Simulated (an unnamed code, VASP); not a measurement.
# Cross-check of Cu2O (Cuprite) between VASP and the unnamed code

Aim: how closely do two programs agree when they are given the same cell, functional and k mesh? The cell comes out of the VASP series on this material, whose earlier steps may have relaxed, scaled or displaced it; both programs get it as it stands.

Main program and level: unnamed code; plane waves, with VASP 6.6.1 beside it; relaxation of cell and atoms at PBEsol and zone-centre phonons at PBEsol.

## Step 1: Starting point

Symmetry: Pn-3m, No. 224, cubic system. Conventional cell: a = 4.233 Å, b = 4.233 Å, c = 4.233 Å, α = 90.00°, β = 90.00°, γ = 90.00°. Nearest to Cu lie 2 O at 1.83 Å. O has 4 Cu at 1.83 Å nearest. Farther neighbours and most contacts between anions are not listed.

## Step 2: unnamed code: relaxation of cell and atoms, PBEsol

The unnamed code runs on its default PAW (the set named soft_2) files.

The relaxed volume is the usual yardstick between codes: its relative difference is about their pressure difference at one cell divided by the bulk modulus.

Input file input.yaml:

```yaml
crystal:
  lattice:
    - [4.2328119204, 0.0, 0.0]
    - [0.0, 4.2328119204, 0.0]
    - [0.0, 0.0, 4.2328119204]
  atoms:
    - { symbol: Cu, position: [0.25, 0.25, 0.25] }
    - { symbol: Cu, position: [0.25, 0.75, 0.75] }
    - { symbol: Cu, position: [0.75, 0.75, 0.25] }
    - { symbol: Cu, position: [0.75, 0.25, 0.75] }
    - { symbol: O, position: [0.0, 0.0, 0.0] }
    - { symbol: O, position: [0.5, 0.5, 0.5] }
hamiltonian:
  xc: pbesol
  pseudopotentials: { kind: paw }
kpoints:
  mp_grid: { grid: [5, 5, 5] }
scf:
  occupations: { method: gaussian, width: 0.05 }
relax:
  f_tol: 0.01
  max_steps: 60
  cell: { stress_tol: 0.05 }
output:
  forces: true
  stress: true
```

Started as:

```bash
dft run input.yaml --threads 4 --pin off --max-ram 9216MiB --backend cpu --events-out ev --progress --plain --runs-dir out
```

Numbers of over 12 decimals in the logs are rounded to 6 here.

Log:

```text
Engine: dft, aarch64-unknown-linux-gnu
Pseudopotentials: kind: paw
Pseudopotential: Cu, paw, valence charge 19, recommended cutoff 420 eV (normal), Cu.paw
Pseudopotential: O, paw, valence charge 6, recommended cutoff 420 eV (normal), O.paw
Functional definition: PBEsol
  exchange = pbesol_x
  correlation = pbesol_c
Crystal: 6 atoms, lattice volume = 75.838 Å³
Basis set: ecut = 420 eV, 1503 PW (Γ), exchange–correlation on 60×60×60 points (8 copies of the dense FFT grid, shifted against one another)
Bands: 53, of which v1, the nominal top of the filled ones, is band 44 counted from 1 (43 counted from 0)
Symmetry: 48 space group operations
Space group: Pn-3m (ITA 224), of the structure as read, at distance tolerance 4.2e-5 Å
k-points: 10 of 125
Non-local potential: Cu, projectors of the file, l = 0: 3, l = 1: 2, l = 2: 3, l = 3: 1
Non-local potential: O, projectors of the file, l = 0: 2, l = 1: 2, l = 2: 1
PAW form: soft (Blöchl's): semilocal exchange-correlation on the pseudo side does not see the compensation charge
PAW frozen core: Cu, regenerated for the run's functional, and the local potential with it (the file was generated under x = pbe(κ = 0.804, μ = 0.219515), c = pbe(β = 0.066725))
PAW frozen core: O, regenerated for the run's functional, and the local potential with it (the file was generated under x = pbe(κ = 0.804, μ = 0.219515), c = pbe(β = 0.066725))
PAW one-centre angular grid: Cu, 590 points (default); XC on 64 Gauss nodes
PAW one-centre angular grid: O, 110 points (default); XC on 64 Gauss nodes
Initial density: superposition of atomic densities (neutral atoms: chi_scale 0, normalization atom), corrected by the library's trained network
Initial wavefunctions: pseudopotential atomic-orbital guess
Functional: x = pbesol(κ = 0.804, μ = 0.123457), c = pbesol(β = 0.046)
SCF iter   1: F=—  HF=-27473.987490 eV  |F-HF|=—  |Δ(HF+E_count)|=         —  Δρ=1.98e-2  dr2=1.96e-1  ethr=1.77e-3  ⟨swp⟩=6.0  Hψ=1920  notcnv=0  defer=1
preconditioner: auto → Resta (q_TF=auto, 2.797 Å⁻¹)  ε∞=11.2  [insulator: Δε(μ)=0.537 eV  Ē_g=10.015 eV  σ=0.050 eV  W_gap=1.00  n_scr=26 (ndim 8)  ℏωp=31.9 eV  f_vac=0.020  D(μ)=0.00/eV (n_scr^D=0)  ε∞_Penn≈11.2]
SCF iter   2: F=—  HF=-27473.954990 eV  |F-HF|=—  |Δ(HF+E_count)|=   3.25e-2  Δρ=9.65e-3  dr2=3.65e-2  ethr=2.22e-4  ⟨swp⟩=2.1  Hψ=933  notcnv=0  defer=34
SCF iter   3: F=—  HF=-27473.941359 eV  |F-HF|=—  |Δ(HF+E_count)|=   1.36e-2  Δρ=4.03e-3  dr2=8.26e-3  ethr=4.15e-5  ⟨swp⟩=2.0  Hψ=912  notcnv=0  defer=34
SCF iter   4: F=—  HF=-27473.940068 eV  |F-HF|=—  |Δ(HF+E_count)|=   1.29e-3  Δρ=1.43e-3  dr2=1.32e-3  ethr=9.39e-6  ⟨swp⟩=1.8  Hψ=554  notcnv=0  defer=34
SCF iter   5: F=—  HF=-27473.939896 eV  |F-HF|=—  |Δ(HF+E_count)|=   1.72e-4  Δρ=4.14e-4  dr2=7.31e-5  ethr=1.50e-6  ⟨swp⟩=2.1  Hψ=673  notcnv=0  defer=34
SCF iter   6: F=—  HF=-27473.939775 eV  |F-HF|=—  |Δ(HF+E_count)|=   1.21e-4  Δρ=1.42e-4  dr2=1.10e-5  ethr=8.31e-8  ⟨swp⟩=2.0  Hψ=755  notcnv=0  defer=34
SCF iter   7: F=—  HF=-27473.939774 eV  |F-HF|=—  |Δ(HF+E_count)|=   9.28e-7  Δρ=5.16e-5  dr2=1.51e-6  ethr=1.25e-8  ⟨swp⟩=1.4  Hψ=539  notcnv=0  defer=34
SCF iter   8: F=-27473.939774 eV  HF=-27473.939774 eV  |F-HF|=8.51e-9  |Δ(HF+E_count)|=   1.27e-7  Δρ=4.94e-6  dr2=1.66e-8  ethr=1.14e-10  ⟨swp⟩=3.1  Hψ=1989  notcnv=0
SCF 1 converged in 8 iterations: F = -27473.939774 eV  dr2 = 1.66e-8
  greatest PAW one-centre occupation: 1.000 electrons in one spin orbital (limit 2), on the Cu atom at site 3 (counted from 0), in its partial waves of l = 0
relax step   1: F+E_penalty+E_count = -27473.93977391 eV  Δ(F+E_penalty+E_count) = +0.000e0 eV  max|allowed force component| = 2.698e-18 eV/Å  Δτ_max = 0.0000 Å  P = -0.893 GPa  Ω = 75.838 Å³  (8 SCF iters, dr2 threshold 1.00e-7 eV, accepted)
[...]
relax step   2: F+E_penalty+E_count = -27473.94144016 eV  Δ(F+E_penalty+E_count) = -1.666e-3 eV  max|allowed force component| = 2.005e-17 eV/Å  Δτ_max = 0.0000 Å  P = -0.467 GPa  Ω = 75.594 Å³  energy of the carried Pulay correction = +6.271e-4 eV  (5 SCF iters, dr2 threshold 6.00e-7 eV, accepted)
[...]
relax step   3: F+E_penalty+E_count = -27473.94251357 eV  Δ(F+E_penalty+E_count) = -1.073e-3 eV  max|allowed force component| = 1.272e-17 eV/Å  Δτ_max = 0.0000 Å  P = +0.001 GPa  Ω = 75.328 Å³  energy of the carried Pulay correction = +1.311e-3 eV  (6 SCF iters, dr2 threshold 5.45e-7 eV, accepted)
[...]
relax step   4: F+E_penalty+E_count = -27473.94145794 eV  Δ(F+E_penalty+E_count) = +1.056e-3 eV  max|allowed force component| = 1.349e-17 eV/Å  Δτ_max = 0.0000 Å  P = -0.024 GPa  Ω = 75.328 Å³  stress off target by 2.39e-2 GPa  SCF on the basis re-selected at this cell (its energy is not comparable with the rows above)  (7 SCF iters)
basis re-selected at this cell: Δ(F+E_penalty+E_count) = +1.056e-3 eV, ΔP = -0.025 GPa vs the last step (what re-selecting the basis moved, of the pressure what is left beyond the Pulay correction that the steps carried, after the strain that the cell walked since its last selection, with what the two solves' SCF thresholds leave and, on support functions, any second-order correction that the steps lacked; it is no m [...]
SCF converged after 7 iterations
Free energy (F): -27473.941458 eV
Harris-Foulkes:  -27473.941458 eV  (|F-HF|=0.00e0)
Internal energy: -27473.941458 eV  (E = F + TS)
E sigma→0 (E₀):  -27473.941458 eV
Fermi energy:    11.570562 eV
--- Per-component energies (eV) ---
  E_band       = -1808.264345
  E_kinetic    = 1545.051707
  E_local      = -19551.594222  (includes V_loc(G=0)·N_el)
  E_nonlocal   = 1683.107642
  E_hartree    = 8522.900524
  E_xc         = -494.725439
  E_vxc        = -639.241978  (∫ρ·V_xc dr)
  E_paw        = -6822.875537  (= ΣΔE_a)
  E_vpaw       = -1891.394625  (= ΣTr[D̂ρ^β])
  E_aug_tail   = 0.005718  (compensation charges beyond the density's cutoff)
  E_ewald      = -12356.707238
  E_core_change = 0.895385  (= ΣΔE_core)
  E_smearing   = -0.000000  (= −TS)
  E_closure    = 0.000000  (closes the sum)
  Σ components = -27473.941458   (vs F -27473.941458, Δ=0.00e0)
--- Forces (eV/Å), atoms counted from 1 ---
  atom   1  Cu    -0.00000000     0.00000000     0.00000000
  atom   2  Cu     0.00000000     0.00000000     0.00000000
  atom   3  Cu    -0.00000000    -0.00000000     0.00000000
  atom   4  Cu     0.00000000    -0.00000000     0.00000000
  atom   5  O      0.00000000     0.00000000     0.00000000
  atom   6  O     -0.00000000    -0.00000000    -0.00000000
  max |Σ_I F_I| component: 4.63e-18 eV/Å
--- Stress (GPa, compression-positive) ---
       -0.023851       0.000000      -0.000000
        0.000000      -0.023851      -0.000000
       -0.000000      -0.000000      -0.023851
  P = ⅓ Tr σ = -0.0239 GPa (-0.239 kbar)
--- Relaxed structure (3 steps of the walk, 3 accepted, 1 SCFs on fresh bases) ---
  F+E_penalty+E_count = -27473.94145794 eV   max|allowed force component| = 1.349e-17 eV/Å   (the final SCF, on the basis selected at the relaxed cell)
  cell:  # Å, volume = 75.3280 Å³
    - [4.223302, 0, 0]
    - [0, 4.223302, 0.0]
    - [0, 0.0, 4.223302]
  atoms:
    - { symbol: Cu, position: [0.25, 0.25, 0.25] }
    - { symbol: Cu, position: [0.25, 0.75, 0.75] }
    - { symbol: Cu, position: [0.75, 0.75, 0.25] }
    - { symbol: Cu, position: [0.75, 0.25, 0.75] }
    - { symbol: O, position: [0, 0, 0] }
    - { symbol: O, position: [0.5, 0.5, 0.5] }
```

It took 5.1 s on 4 threads of Arm Neoverse V1, shared host; peak memory 0.42 GiB; 14 s of CPU time.

## Step 3: VASP: relaxation of cell and atoms, PBEsol

The same cell, functional, mesh and smearing now go to VASP, with its own data sets and cutoff.

Lines of VASP's logs that name or quote its potential files are left out.

Input file INCAR:

```
SYSTEM = Cu2O
PREC = Accurate
ENCUT = 520
EDIFF = 1E-06
NELM = 100
ISMEAR = 0
SIGMA = 0.05
LREAL = .FALSE.
ALGO = Normal
GGA = PS
NBANDS = 34
LASPH = .TRUE.
LORBIT = 11
LWAVE = .FALSE.
LCHARG = .FALSE.
KPAR = 4
IBRION = 2
NSW = 60
ISIF = 3
EDIFFG = -0.01
```

Input file POSCAR:

```
Cu2O
1.0
    4.2328119204      0.0000000000      0.0000000000
    0.0000000000      4.2328119204      0.0000000000
    0.0000000000      0.0000000000      4.2328119204
Cu O
4 2
Direct
    0.2500000000      0.2500000000      0.2500000000
    0.2500000000      0.7500000000      0.7500000000
    0.7500000000      0.7500000000      0.2500000000
    0.7500000000      0.2500000000      0.7500000000
    0.0000000000      0.0000000000      0.0000000000
    0.5000000000      0.5000000000      0.5000000000
```

Input file KPOINTS:

```
Automatic mesh
0
Gamma
5 5 5
0 0 0
```

Potentials, in the order of the species: Cu and O (PBE family, release 64).

Started as:

```bash
mpirun -np 4 vasp_std
```

Log:

```text
[banner, memory and clock lines left out]
running    4 mpi-ranks, on    1 nodes
 distrk:  each k-point on    1 cores,    4 groups
 distr:  one band on    1 cores,    1 groups

 POSCAR found type information on POSCAR CuO
 POSCAR found :  2 types and       6 ions
|                                                                             |
|               ----> ADVICE to this user running VASP <----                  |
|                                                                             |
|     You enforced a specific xc type in the INCAR file but a different       |
|     [... a line on the potential file left out ...]
|     I HOPE YOU KNOW WHAT YOU ARE DOING!                                     |
|                                                                             |

 LDA part: xc-table for (Slater+PW92), standard interpolation
 POSCAR, INCAR and KPOINTS ok, starting setup
 FFT: planning ... GRIDC
 FFT: planning ... GRID_SOFT
 FFT: planning ... GRID
 WAVECAR not read
 entering main loop
       N       E                     dE             d eps       ncg     rms          rms(c)
DAV:   1     0.531202583583E+03    0.53120E+03   -0.25469E+04   680   0.262E+03
DAV:   2     0.539154265707E+02   -0.47729E+03   -0.46188E+03   682   0.476E+02
DAV:   3    -0.308615800787E+02   -0.84777E+02   -0.81674E+02   916   0.225E+02
DAV:   4    -0.362444596271E+02   -0.53829E+01   -0.53051E+01  1034   0.627E+01
DAV:   5    -0.362951071586E+02   -0.50648E-01   -0.50596E-01   928   0.809E+00    0.194E+01
DAV:   6    -0.338347310862E+02    0.24604E+01   -0.70712E+01   874   0.159E+02    0.134E+01
DAV:   7    -0.298963685391E+02    0.39384E+01   -0.16683E+01   870   0.100E+02    0.326E+00
DAV:   8    -0.300030186836E+02   -0.10665E+00   -0.21336E+00   946   0.959E+00    0.159E+00
DAV:   9    -0.299755382273E+02    0.27480E-01   -0.12483E-01   988   0.467E+00    0.833E-01
DAV:  10    -0.299647035778E+02    0.10835E-01   -0.63860E-02   968   0.463E+00    0.279E-01
DAV:  11    -0.299633582383E+02    0.13453E-02   -0.72360E-03  1080   0.111E+00    0.556E-02
DAV:  12    -0.299633313694E+02    0.26869E-04   -0.72949E-04   856   0.279E-01    0.298E-02
DAV:  13    -0.299633316085E+02   -0.23917E-06   -0.21037E-04   912   0.216E-01    0.146E-02
DAV:  14    -0.299633283629E+02    0.32456E-05   -0.21182E-05   894   0.997E-02    0.440E-03
DAV:  15    -0.299633281048E+02    0.25806E-06   -0.69944E-07   428   0.163E-02
   1 F= -.29963328E+02 E0= -.29963328E+02  d E =-.299633E+02
 curvature:   0.00 expect dE= 0.000E+00 dE for cont linesearch  0.000E+00
 trial: gam= 0.00000 g(F)=  0.255E-56 g(S)=  0.292E-04 ort = 0.000E+00 (trialstep = 0.100E+01)
 search vector abs. value=  0.292E-04
 reached required accuracy - stopping structural energy minimisation
```

Hardware: 4 MPI ranks of Intel Xeon 6975P-C (Granite Rapids), shared host.

Parts of OUTCAR (step 3):

```text
ion  position               nearest neighbor table
   1  0.250  0.250  0.250-   5 1.83   6 1.83
   2  0.250  0.750  0.750-   5 1.83   6 1.83
   3  0.750  0.750  0.250-   5 1.83   6 1.83
   4  0.750  0.250  0.750-   5 1.83   6 1.83
   5  0.000  0.000  0.000-   1 1.83   2 1.83   3 1.83   4 1.83
   6  0.500  0.500  0.500-   1 1.83   2 1.83   3 1.83   4 1.83

  LATTYP: Found a simple cubic cell.
 ALAT       =     4.2328119204

 Subroutine GETGRP returns: Found 48 space group operations
 (whereof 24 operations were pure point group operations)

The static configuration has the point symmetry T_d .
 The point group associated with its full space group is O_h .

 Found     10 irreducible k-points:

   k-points           NKPTS =     10   k-points in BZ     NKDIM =     10   number of bands    NBANDS=     34

   dimension x,y,z NGX =    32 NGY =   32 NGZ =   32
   dimension x,y,z NGXF=    64 NGYF=   64 NGZF=   64

   ENCUT  =  520.0 eV  38.22 Ry    6.18 a.u.   7.87  7.87  7.87*2*pi/ulx,y,z

   NELECT =      56.0000    total number of electrons

 k-points in reciprocal lattice and weights: Automatic mesh
   0.00000000  0.00000000  0.00000000       0.008
   0.20000000  0.00000000  0.00000000       0.048
   0.40000000  0.00000000  0.00000000       0.048
   0.20000000  0.20000000  0.00000000       0.096
   0.40000000  0.20000000  0.00000000       0.192
   0.40000000  0.40000000  0.00000000       0.096
   0.20000000  0.20000000  0.20000000       0.064
   0.40000000  0.20000000  0.20000000       0.192
   0.40000000  0.40000000  0.20000000       0.192
   0.40000000  0.40000000  0.40000000       0.064

 average (electrostatic) potential at core
       1 -65.7635       2 -65.7635       3 -65.7635       4 -65.7635       5 -71.8836
       6 -71.8836

 E-fermi :   5.0447

 k-point     1 :       0.0000    0.0000    0.0000
  band No.  band energies     occupation
    ...
     24       3.2143      2.00000
     25       3.2143      2.00000
     26       4.8266      2.00000
     27       4.8266      2.00000
     28       4.8266      2.00000
     29       5.3757      0.00000
     30       5.9401      0.00000
     31       5.9401      0.00000
     32      12.8457      0.00000
     33      12.8457      0.00000
    ...

 k-point     2 :       0.2000    0.0000    0.0000
  band No.  band energies     occupation
    ...
     24       3.1906      2.00000
     25       3.1906      2.00000
     26       3.6953      2.00000
     27       4.7254      2.00000
     28       4.7254      2.00000
     29       5.7228      0.00000
     30       6.5720      0.00000
     31       7.1395      0.00000
     32      12.2667      0.00000
     33      12.4081      0.00000
    ...

 k-point     3 :       0.4000    0.0000    0.0000
  band No.  band energies     occupation
    ...
     24       3.1014      2.00000
     25       3.5073      2.00000
     26       3.5073      2.00000
     27       4.4796      2.00000
     28       4.4796      2.00000
     29       6.6122      0.00000
     30       7.4896      0.00000
     31       8.0582      0.00000
     32      10.0558      0.00000
     33      12.3644      0.00000
    ...

  Total       -0.0348099     -0.0348099     -0.0348099      0.0000000     -0.0000000      0.0000000
  in kB       -0.7354039     -0.7354039     -0.7354039      0.0000000     -0.0000000      0.0000000
  external PRESSURE =      -0.7354039 kB  Pullay stress =       0.0000000 kB

  energy-cutoff  :      520.00
  volume of cell :       75.84
      direct lattice vectors                 reciprocal lattice vectors
     4.232811920  0.000000000  0.000000000     0.236249571  0.000000000  0.000000000
     0.000000000  4.232811920  0.000000000     0.000000000  0.236249571  0.000000000
     0.000000000  0.000000000  4.232811920     0.000000000  0.000000000  0.236249571

 POSITION                                       TOTAL-FORCE (eV/Angst)
 -----------------------------------------------------------------------------------
      1.05820      1.05820      1.05820        -0.000000      0.000000     -0.000000
      1.05820      3.17461      3.17461        -0.000000     -0.000000      0.000000
      3.17461      3.17461      1.05820         0.000000      0.000000     -0.000000
      3.17461      1.05820      3.17461        -0.000000      0.000000      0.000000
      0.00000      0.00000      0.00000         0.000000     -0.000000     -0.000000
      2.11641      2.11641      2.11641         0.000000     -0.000000     -0.000000
 -----------------------------------------------------------------------------------
    total drift:                               -0.000000      0.000000      0.000000

  FREE ENERGIE OF THE ION-ELECTRON SYSTEM (eV)
  ---------------------------------------------------
  free  energy   TOTEN  =       -29.9633281048 eV

  energy  without entropy=      -29.9633281048  energy(sigma->0) =      -29.96332810

 reached required accuracy - stopping structural energy minimisation

 total charge
# of ion       s       p       d       tot
------------------------------------------
    1        0.435   0.344   9.224  10.003
    2        0.435   0.344   9.224  10.003
    3        0.435   0.344   9.224  10.003
    4        0.435   0.344   9.224  10.003
    5        1.539   3.477   0.000   5.016
    6        1.539   3.477   0.000   5.016
--------------------------------------------------
tot          4.818   8.331  36.895  50.043

[... 3 further parts left out ...]
```

CONTCAR:

```
Cu2O
   1.00000000000000
     4.2328119203999997    0.0000000000000000    0.0000000000000000
     0.0000000000000000    4.2328119203999997    0.0000000000000000
     0.0000000000000000    0.0000000000000000    4.2328119203999997
  Cu              O
     4     2
Direct
     0.2500000000000000    0.2500000000000000    0.2500000000000000
     0.2500000000000000    0.7500000000000000    0.7500000000000000
     0.7500000000000000    0.7500000000000000    0.2500000000000000
     0.7500000000000000    0.2500000000000000    0.7500000000000000
     0.0000000000000000    0.0000000000000000    0.0000000000000000
     0.5000000000000000    0.5000000000000000    0.5000000000000000
```

This run has no spin polarisation, although Cu can carry a moment. The run keeps the 48 symmetry operations of its start, so it cannot find a distortion of lower symmetry.

## Step 4: Side by side

Known differences besides the PAW data sets themselves: both relaxations stop at a tolerance, which leaves soft axes loose, and VASP keeps its plane-wave basis; the data sets hold 88 valence electrons in the unnamed code (default PAW (the set named soft_2) files) and 56 in VASP; the cutoff is 420 eV in the unnamed code and 520 eV in VASP; the unnamed code makes its cores anew for this functional, VASP keeps those of its PBE data sets; the unnamed code adds a Pulay correction to the stress that steers its cell, VASP none. Total energies have different zeros and are not compared.

Both answers:

```
                                         quantity  unnamed  VASP  difference
                                      volume (Å³)   75.33  75.84     -0.67 %
edge a after relaxation, in the typed setting (Å)   4.223  4.233     -0.22 %
```

The walks stopped with -0.02 GPa left in the unnamed code and -0.07 GPa in VASP; each walk ends within a tolerance, so the volume difference is uncertain by about these residues over the bulk modulus, most in soft cells.

(Continued in part 2 of 2.)

[Lines on the potential files, build, host, timing and source positions are cut from VASP's logs without a mark.]

[Logs are printed without paths, hosts, clocks, repeated set-up lines and the standing remarks that a program may print on its own settings, such as how far it seeks lower states.]

[Hosts, paths, dates, database ids (printed as entryN), source tags and the programs' standing remarks are cut or masked in the printed files.]
